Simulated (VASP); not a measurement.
# CuAs2 under changes of volume

One of the cells (17.156 Å³/atom); the others are scaled copies at fixed shape and fractional positions:

```
As Cu
1.0
    -3.10770    3.10770    2.66456
     3.10770   -3.10770    2.66456
     3.10770    3.10770   -2.66456
As Cu
4 2
Direct
  0.85217 0.35217 0.20435
  0.35217 0.14783 0.50000
  0.64783 0.85217 0.50000
  0.14783 0.64783 0.79565
  0.25000 0.25000 0.00000
  0.75000 0.75000 0.00000
```

The cell comes from a database or a generator and needn't be the stable form of this composition.

| Quantity | Value |
| --- | --- |
| Program | VASP 6.6.1 |
| Functional | PBE |
| Potentials or basis | VASP PAW PBE potentials, release 64 (As, Cu) |
| Cutoff | 520 eV |
| k mesh | 7 × 7 × 7 |
| Occupations | fermi-dirac, width 0.05 eV |
| Spin | no spin polarisation |

```csv
volume (Å³/atom),energy over the lowest point (meV/atom),pressure (GPa),largest force (eV/Å)
15.810,25.21,7.9,0.077
16.147,11.57,5.2,0.101
16.483,3.18,2.8,0.124
17.156,0.00,-1.1,0.165
17.492,?,?,?
17.829,11.88,-4.4,0.202
```

Q: What does the run at 17.492 Å³/atom give?

A: Energy over the lowest point 4.26 meV/atom; pressure -2.8 GPa; largest force 0.184 eV/Å.

Worked out: A Birch-Murnaghan fit of order 3 (a polynomial in V^(-2/3)) to the other rows has its minimum at 16.94 Å³/atom with B0 = V·E''(V) = 97 GPa and B' = 4.6 at fixed shape and positions, which overstates the stiffness. It gives 4.25 meV/atom at 17.492 Å³/atom, against the run's 4.26, and -dE/dV = -2.9 GPa, against -2.8.

Energies are extrapolated to zero smearing.

Timing: 6 timed runs behind this (PBE equation of state; inputs of 6 atoms) needed 3.3 to 5.1 min of wall time each (median 3.7 min), on one MPI rank of Intel Xeon Platinum 8375C (Ice Lake). Launch command: `mpirun -np 1 vasp_std > vasp.out`. The hosts were shared with other jobs, which can slow a run.
